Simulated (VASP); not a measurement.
# VS2 in VASP: notebook

One slab, VS2, is run at these levels: PBE+D3(BJ); tasks: relaxation of cell and atoms.

Everything below comes from runs of VASP 6.6.1. Logs are shortened: lines on timing, memory, paths and dates and some standing lists are left out, and cuts for length are marked.

## (1) The slab as given

The cell holds a slab with vacuum, 3 atoms: a = 3.270 Å, b = 3.270 Å, c = 20.840 Å, α = 90.00°, β = 90.00°, γ = 120.00°.

## (2) Relaxation of cell and atoms, PBE+D3(BJ), collinear spin, ferromagnetic start

Input file INCAR:

```
ALGO     = Normal         # electronic algorithm
AMIX     = 0.2          
AMIX_MAG = 0.8          
BMIX     = 1E-4         
BMIX_MAG = 1E-4         
EDIFF    = 1E-6           # SCF threshold, eV
EDIFFG   = -0.01          # ionic threshold
ENCUT    = 600            # plane-wave cutoff, eV
GGA      = PE             # functional
IBRION   = 2              # ionic algorithm
ISIF     = 3              # what is computed and relaxed
ISMEAR   = 0              # smearing method
ISPIN    = 2              # spin polarisation
IVDW     = 12             # dispersion correction
LASPH    = True           # aspherical terms in the spheres
LATTICE_CONSTRAINTS= .TRUE. .TRUE. .FALSE.
LCHARG   = False          # write CHGCAR
LMAXMIX  = 4              # l up to which the mixer works
LORBIT   = 11             # projections on sites
LREAL    = False          # projectors in reciprocal space
LWAVE    = False          # write WAVECAR
MAGMOM   = 0 0 2          # initial moments
NELM     = 150            # most SCF steps
NSW      = 90             # ionic steps
PREC     = Accurate       # precision mode
SIGMA    = 0.03           # smearing width, eV
```

Input file KPOINTS:

```
k-points
0
Gamma
  12 12 1
```

Input file POSCAR:

```
VS2
1.0
    3.2696652300      0.0000000000      0.0000000000
   -1.6348326100      2.8316131500      0.0000000000
    0.0000000000      0.0000000000     20.8404779300
S V
2 1
Direct
    0.6666666700      0.3333333400      0.4318519000
    0.3333333300      0.6666666600      0.5681481000
    0.0000000000      0.0000000000      0.5000000000
```

Potentials or basis: VASP PAW PBE potentials, release 64 (S, V_sv).

Run with:

```sh
cat potpaw_PBE.64/S/POTCAR potpaw_PBE.64/V_sv/POTCAR > POTCAR
mpirun -np 1 vasp_std > vasp.out
```

OUTCAR:

```text
AMIX = 0.2
   AMIX_MAG = 0.8
   EDIFF = 1E-6
   EDIFFG = -0.01
   ENCUT = 600
   GGA = PE
   IBRION = 2
   ISIF = 3
   ISMEAR = 0
   ISPIN = 2
   IVDW = 12
   LASPH = True
   LORBIT = 11
   LREAL = False
   NELM = 150
   NSW = 90
   PREC = Accurate
 IVDW          = 12

 ion  position               nearest neighbor table
   1  0.667  0.333  0.432-   3 2.36   3 2.36   3 2.36
   2  0.333  0.667  0.568-   3 2.36   3 2.36   3 2.36
   3  0.000  0.000  0.500-   2 2.36   1 2.36   2 2.36   1 2.36   1 2.36   2 2.36

  LATTYP: Found a hexagonal cell.
 ALAT       =     3.2696652300
 C/A-ratio  =     6.3738873750

  Lattice vectors:

 A1 = (   3.2696652300,   0.0000000000,   0.0000000000)
 A2 = (  -1.6348326100,   2.8316131500,   0.0000000000)
 A3 = (   0.0000000000,   0.0000000000,  20.8404779300)

Analysis of symmetry for initial positions (statically):
=====================================================================
 Subroutine PRICEL returns:
 Original cell was already a primitive cell.

 Routine SETGRP: Setting up the symmetry group for a
 hexagonal supercell.

 Subroutine GETGRP returns: Found 12 space group operations
 (whereof 12 operations were pure point group operations)
 out of a pool of 24 trial point group operations.

The static configuration has the point symmetry D_3d.

Analysis of symmetry for dynamics (positions and initial velocities):
=====================================================================
 Subroutine PRICEL returns:
 Original cell was already a primitive cell.

 Routine SETGRP: Setting up the symmetry group for a
 hexagonal supercell.

 Subroutine GETGRP returns: Found 12 space group operations
 (whereof 12 operations were pure point group operations)
 out of a pool of 24 trial point group operations.

The dynamic configuration has the point symmetry D_3d.

Analysis of structural, dynamic, and magnetic symmetry:
=====================================================================
 Subroutine PRICEL returns:
 Original cell was already a primitive cell.

 Routine SETGRP: Setting up the symmetry group for a
 hexagonal supercell.

 Subroutine GETGRP returns: Found 12 space group operations
 (whereof 12 operations were pure point group operations)
 out of a pool of 24 trial point group operations.

The overall configuration has the point symmetry D_3d.

 Subroutine INISYM returns: Found 12 space group operations
 (whereof 12 operations are pure point group operations),
 and found     1 'primitive' translations

----------------------------------------------------------------------------------------

                                     Primitive cell

  volume of cell :     192.9500

  direct lattice vectors                    reciprocal lattice vectors
     3.269665230  0.000000000  0.000000000     0.305841708  0.176577792  0.000000000
    -1.634832610  2.831613150  0.000000000     0.000000000  0.353155586  0.000000000
     0.000000000  0.000000000 20.840477930     0.000000000  0.000000000  0.047983544

  length of vectors
     3.269665230  3.269665227 20.840477930     0.353155585  0.353155586  0.047983544

  position of ions in fractional coordinates (direct lattice)
     0.666666670  0.333333340  0.431851900
     0.333333330  0.666666660  0.568148100
     0.000000000  0.000000000  0.500000000

  ion indices of the primitive-cell ions
   primitive index   ion index
                 1           1
                 2           2
                 3           3

----------------------------------------------------------------------------------------

 KPOINTS: k-points

Automatic generation of k-mesh.
 Grid dimensions read from file:
 generate k-points for:   12   12    1

 Generating k-lattice:

  Cartesian coordinates                     Fractional coordinates (reciprocal lattice)
     0.025486809  0.014714816  0.000000000     0.083333333  0.000000000  0.000000000
     0.000000000  0.029429632  0.000000000     0.000000000  0.083333333  0.000000000
     0.000000000  0.000000000  0.047983544     0.000000000  0.000000000  1.000000000

  Length of vectors
     0.029429632  0.029429632  0.047983544

  Shift w.r.t. Gamma in fractional coordinates (k-lattice)
     0.000000000  0.000000000  0.000000000

 Subroutine IBZKPT returns following result:
 ===========================================

 Found     19 irreducible k-points:

 Following reciprocal coordinates:
            Coordinates               Weight
  0.000000  0.000000  0.000000      1.000000
  0.083333  0.000000  0.000000      6.000000
  0.166667 -0.000000  0.000000      6.000000
  0.250000 -0.000000  0.000000      6.000000
  0.333333 -0.000000  0.000000      6.000000
  0.416667 -0.000000  0.000000      6.000000
[... 11 lines left out ...]
  0.333333  0.250000  0.000000     12.000000
  0.333333  0.333333  0.000000      2.000000
   k-points           NKPTS =     19   k-points in BZ     NKDIM =     19   number of bands    NBANDS=     17
   number of dos      NEDOS =    301   number of ions     NIONS =      3
   total plane-waves  NPLWV = 131712
   dimension x,y,z NGX =    28 NGY =   28 NGZ =  168
   dimension x,y,z NGXF=    56 NGYF=   56 NGZF=  336
   ions per type =               2   1
   NGX,Y,Z   is equivalent  to a cutoff of  14.24, 14.24, 13.40 a.u.
   NGXF,Y,Z  is equivalent  to a cutoff of  28.47, 28.47, 26.80 a.u.
 SYSTEM =  unknown system
   PREC   = accura    normal or accurate (medium, high low for compatibility)
   ISTART =      0    job   : 0-new  1-cont  2-samecut
   ICHARG =      2    charge: 1-file 2-atom 10-const
   ISPIN  =      2    spin polarized calculation?
   LNONCOLLINEAR =      F non collinear calculations
   LSORBIT =      F    spin-orbit coupling
   LASPH  =      T    aspherical Exc in radial PAW
   ENCUT  =  600.0 eV  44.10 Ry    6.64 a.u.   6.53  6.53 41.62*2*pi/ulx,y,z
   NELM   =    150;   NELMIN=  2; NELMDL= -5     # of ELM steps
   EDIFF  = 0.1E-05   stopping-criterion for ELM
   LREAL  =      F    real-space projection
   EDIFFG = -.1E-01   stopping-criterion for IOM
   NSW    =     90    number of steps for IOM
   IBRION =      2    ionic relax: 0-MD 1-quasi-New 2-CG
   NFREE  =      1    steps in history (QN), initial steepest desc. (CG)
   ISIF   =      3    stress and relaxation
   ISYM   =      2    0-nonsym 1-usesym 2-fastsym
   POTIM  = 0.5000    time-step for ionic-motion
   TEBEG  =    0.0;   TEEND  =   0.0 temperature during run
   PSTRESS=    0.0 pullay stress
   NELECT =      25.0000    total number of electrons
   NUPDOWN=      -1.0000    fix difference up-down
   EMIN   =  10.00;   EMAX   =-10.00  energy-range for DOS
   EFERMI =   0.00;   METHOD = LEGACY
   ISMEAR =     0;   SIGMA  =   0.03  broadening in eV -4-tet -1-fermi 0-gaus
   EFERMI_NEDOS =   21; number of points for ismear=-14 and -15
   IALGO  =     38    algorithm
   IMIX   =      4    mixing-type and parameters
     AMIX     =   0.20;   BMIX     =  0.00
     AMIX_MAG =   0.80;   BMIX_MAG =  0.00
  volume/ion in A,a.u.               =      64.32       434.03
  Fermi-wavevector in a.u.,A,eV,Ry     =   0.828400  1.565448  9.336942  0.686246
  Thomas-Fermi vector in A             =   1.940769
   LORBIT       =     11    0 simple, 1 ext, 2 COOP (PROOUT), +10 PAW based schemes
   GGA     = PE    functional components
   LHFCALC =     F    Hartree Fock is set to
   AEXX    =    0.0000 exact exchange contribution
   IVDW    =    12    specifies the selected vdW correction
   LEPSILON=     F    determine dielectric tensor
   LRPA    =     F    only Hartree local field effects (RPA)
 conjugate gradient relaxation of ions
 spin polarized calculation
 Gauss-broadening in eV      SIGMA  =   0.03
  energy-cutoff  :      600.00
  volume of cell :      192.95
 maximum number of plane-waves:      6515
 NGX is ok and might be reduce to    28
   NGX = 13   NGY = 13   NGZ = 83

--------------------------------------- Ionic step        1  -------------------------------------------

 number of electron      25.0000000 magnetization       0.7240483

 Free energy of the ion-electron system (eV)
  ---------------------------------------------------
  ext. energy  EPLUGINS =         0.00000000
  ---------------------------------------------------
  free energy    TOTEN  =       -19.79307675 eV

  energy without entropy =      -19.79204560  energy(sigma->0) =      -19.79256117

------------------------ aborting loop because EDIFF is reached ----------------------------------------

 Edisp (eV)   -0.84386

 E8    (eV) :    -0.3623

  FORCE on cell =-STRESS in cart. coord.  units (eV):
  Direction    XX          YY          ZZ          XY          YZ          ZX
  --------------------------------------------------------------------------------------
  -------------------------------------------------------------------------------------
  Total      -1.74418    -1.74418     0.40610    -0.00000    -0.00000     0.00000
  in kB     -14.48292   -14.48292     3.37209    -0.00000    -0.00000     0.00000
  external pressure =       -8.53 kB  Pullay stress =        0.00 kB
[... 227 lines left out ...]
  energy  without entropy=      -20.7219577936  energy(sigma->0) =      -20.72228474

--------------------------------------- Ionic step        7  -------------------------------------------

 number of electron      25.0000002 magnetization       0.2367429

 Free energy of the ion-electron system (eV)
  ---------------------------------------------------
  ext. energy  EPLUGINS =         0.00000000
  ---------------------------------------------------
  free energy    TOTEN  =       -19.81623049 eV

  energy without entropy =      -19.81566675  energy(sigma->0) =      -19.81594862

 E-fermi :  -2.0231     XC(G=0):  -3.5410

 val. band max:       -2.0372812278   @ k =   0.0000   0.0000   0.0000
 cond. band min:      -2.0064283823   @ k =   0.1667   0.1667   0.0000
 fundamental gap:      0.0308528454
 Fermi energy:        -2.0230622977

 spin component 1

 k-point     1 :       0.0000    0.0000    0.0000
  band No.  band energies     occupation
      1     -66.8725      1.00000
      2     -40.6797      1.00000
      3     -40.6797      1.00000
      4     -40.6603      1.00000
      5     -16.5483      1.00000
      6     -15.3504      1.00000
[... 9 lines left out ...]
     16       1.4505      0.00000
     17       1.4505      0.00000
[... 342 lines left out ...]
  band No.  band energies     occupation
      1     -66.8520      1.00000
      2     -40.7943      1.00000
      3     -40.7943      1.00000
      4     -40.6242      1.00000
      5     -14.0817      1.00000
      6     -14.0817      1.00000
[... 9 lines left out ...]
     16       0.8086      0.00000
     17       0.8086      0.00000
 Fermi energy:        -2.0230622977

 spin component 2

 k-point     1 :       0.0000    0.0000    0.0000
  band No.  band energies     occupation
      1     -66.6184      1.00000
      2     -40.4512      1.00000
      3     -40.4512      1.00000
      4     -40.3617      1.00000
      5     -16.5569      1.00000
      6     -15.3680      1.00000
[... 9 lines left out ...]
     16       1.4913      0.00000
     17       1.4913      0.00000
[... 392 lines left out ...]
  FREE ENERGIE OF THE ION-ELECTRON SYSTEM (eV)
  ---------------------------------------------------
  free  energy   TOTEN  =       -20.7233055168 eV

  energy  without entropy=      -20.7227417813  energy(sigma->0) =      -20.72302365

 reached required accuracy - stopping structural energy minimisation

 total charge

# of ion       s       p       d       tot
------------------------------------------
    1        1.368   2.334   0.000   3.702
    2        1.368   2.334   0.000   3.702
    3        2.260   6.266   3.061  11.586
--------------------------------------------------
tot          4.996  10.935   3.061  18.991

 magnetization (x)

# of ion       s       p       d       tot
------------------------------------------
    1       -0.001  -0.019   0.000  -0.019
    2       -0.001  -0.019   0.000  -0.019
    3        0.004   0.002   0.249   0.255
--------------------------------------------------
tot          0.003  -0.036   0.249   0.216
```

It took 11 min on 1 thread of Intel Xeon Platinum 8488C (Sapphire Rapids), shared host; peak memory 0.54 GiB.

What came out:

```
Free energy                                           : -20.7233 eV
Relaxed volume                                        : 59.21 Å³/atom
Relaxed cell                                          : a = 3.137 Å, b = 3.137 Å, c = 20.840 Å, α = 90.00°, β = 90.00°, γ = 120.00°
Space group after relaxing (to 0.05 Å)                : P-3m1 (No. 164)
Energy gained by relaxing                             : 28.8 meV/atom
Ionic steps                                           : 7
Largest force after relaxing                          : 0.009 eV/Å
Band gap on the k mesh                                : none (metal or under the smearing width)
Net moment                                            : 0.24 μB per cell
Site moments                                          : S -0.02; V +0.26 μB
Valence electrons inside the program's atomic spheres : S 3.70; V 11.59
Dispersion energy per atom                            : -0.302 eV
```

Forces on the atoms (eV/Å):
```
S    0.000  0.000  0.009
S    0.000  0.000 -0.009
V    0.000  0.000  0.000
```

Step by step:
| step | energy change (eV) | largest force (eV/Å) | pressure (GPa) | volume (Å³) |
| --- | --- | --- | --- | --- |
| 1 | 0.0000 | 0.1477 | -0.85 | 192.95 |
| 2 | -0.0569 | 0.5589 | 0.41 | 182.28 |
| 3 | -0.0575 | 0.6214 | 0.65 | 180.80 |
| 4 | -0.0824 | 0.2483 | 0.39 | 177.71 |
| 5 | -0.0850 | 0.0736 | 0.26 | 176.25 |
| 6 | -0.0857 | 0.0659 | -0.19 | 178.65 |
| 7 | -0.0864 | 0.0094 | -0.02 | 177.64 |

Final structure:
```cif
data_structure
_symmetry_space_group_name_H-M 'P 1'
_symmetry_Int_Tables_number 1
_cell_length_a 3.1373
_cell_length_b 3.1373
_cell_length_c 20.8405
_cell_angle_alpha 90.000
_cell_angle_beta 90.000
_cell_angle_gamma 120.000
_cell_volume 177.64
loop_
_atom_site_label
_atom_site_type_symbol
_atom_site_fract_x
_atom_site_fract_y
_atom_site_fract_z
_atom_site_occupancy
S1 S 0.66667 0.33333 0.42902 1
S2 S 0.33333 0.66667 0.57098 1
V1 V 0.00000 0.00000 0.50000 1
```

With open d or f shells a metallic result of PBE can be an artefact of self-interaction; +U or a hybrid may open a gap.

## (3) Relaxation of cell and atoms, PBE+D3(BJ), collinear spin, ferromagnetic start

This run uses another cell than the first one, of 59.21 Å³/atom, 0.921 times its volume.

INCAR, as its differences from that of step 2:

```diff
@@ -5,4 +5,4 @@
 BMIX_MAG = 1E-4         
-EDIFF    = 1E-6           # SCF threshold, eV
-EDIFFG   = -0.01          # ionic threshold
+EDIFF    = 1E-7           # SCF threshold, eV
+EDIFFG   = -0.005         # ionic threshold
 ENCUT    = 600            # plane-wave cutoff, eV
```

KPOINTS is that of step 2.

Input file POSCAR:

```
VS2                                     
1.0
    3.1372958472     -0.0000000002      0.0000000000
   -1.5686479190      2.7169779021      0.0000000000
    0.0000000000      0.0000000000     20.8404779300
  S               V             
     2     1
Direct
     0.6666666699999979    0.3333333400000029    0.4290188294795523
     0.3333333300000021    0.6666666599999971    0.5709811705204477
     0.0000000000000000    1.0000000000000000    0.5000000000000000
```

Potentials or basis: VASP PAW PBE potentials, release 64 (S, V_sv).

Run with:

```sh
cat potpaw_PBE.64/S/POTCAR potpaw_PBE.64/V_sv/POTCAR > POTCAR
mpirun -np 1 vasp_std > vasp.out
```

Wall time 4 min (1 thread of Intel Xeon Platinum 8488C (Sapphire Rapids), shared host); peak memory 0.52 GiB.

Results (log left out):

| Quantity | Value |
| --- | --- |
| Free energy | -20.7221 eV |
| Relaxed volume | 59.26 Å³/atom |
| Relaxed cell | a = 3.138 Å, b = 3.138 Å, c = 20.840 Å, α = 90.00°, β = 90.00°, γ = 120.00° |
| Space group after relaxing (to 0.05 Å) | P-3m1 (No. 164) |
| Energy gained by relaxing | 0.0 meV/atom |
| Ionic steps | 3 |
| Band gap on the k mesh | none (metal or under the smearing width) |
| Net moment | 0.24 μB per cell |
| Site moments | S -0.02; V +0.26 μB |
| Valence electrons inside the program's atomic spheres | S 3.70; V 11.59 |
| Dispersion energy per atom | -0.302 eV |

Final structure:
```
CELL_PARAMETERS angstrom
3.13843 0.00000 0.00000
-1.56922 2.71796 0.00000
0.00000 0.00000 20.84048
ATOMIC_POSITIONS crystal
S 0.66667 0.33333 0.42906
S 0.33333 0.66667 0.57094
V 0.00000 0.00000 0.50000
```

Levels at points of the mesh, in eV from the Fermi level:
Spin up:
| k point | band 11 | band 12 | band 13 | band 14 | band 15 | band 16 |
| --- | --- | --- | --- | --- | --- | --- |
| (0.00, 0.00, 0.00) | -0.19 | -0.19 | -0.01 | 0.62 | 0.62 | 3.47 |
| (0.50, 0.00, 0.00) | -2.42 | -1.11 | -0.92 | 0.96 | 1.50 | 3.30 |
Spin down:
| k point | band 10 | band 11 | band 12 | band 13 | band 14 | band 15 |
| --- | --- | --- | --- | --- | --- | --- |
| (0.00, 0.00, 0.00) | -2.23 | 0.05 | 0.05 | 0.27 | 0.59 | 0.59 |
| (0.50, 0.00, 0.00) | -2.89 | -2.41 | -1.14 | -0.71 | 1.21 | 1.80 |

With open d or f shells a metallic result of PBE can be an artefact of self-interaction; +U or a hybrid may open a gap.
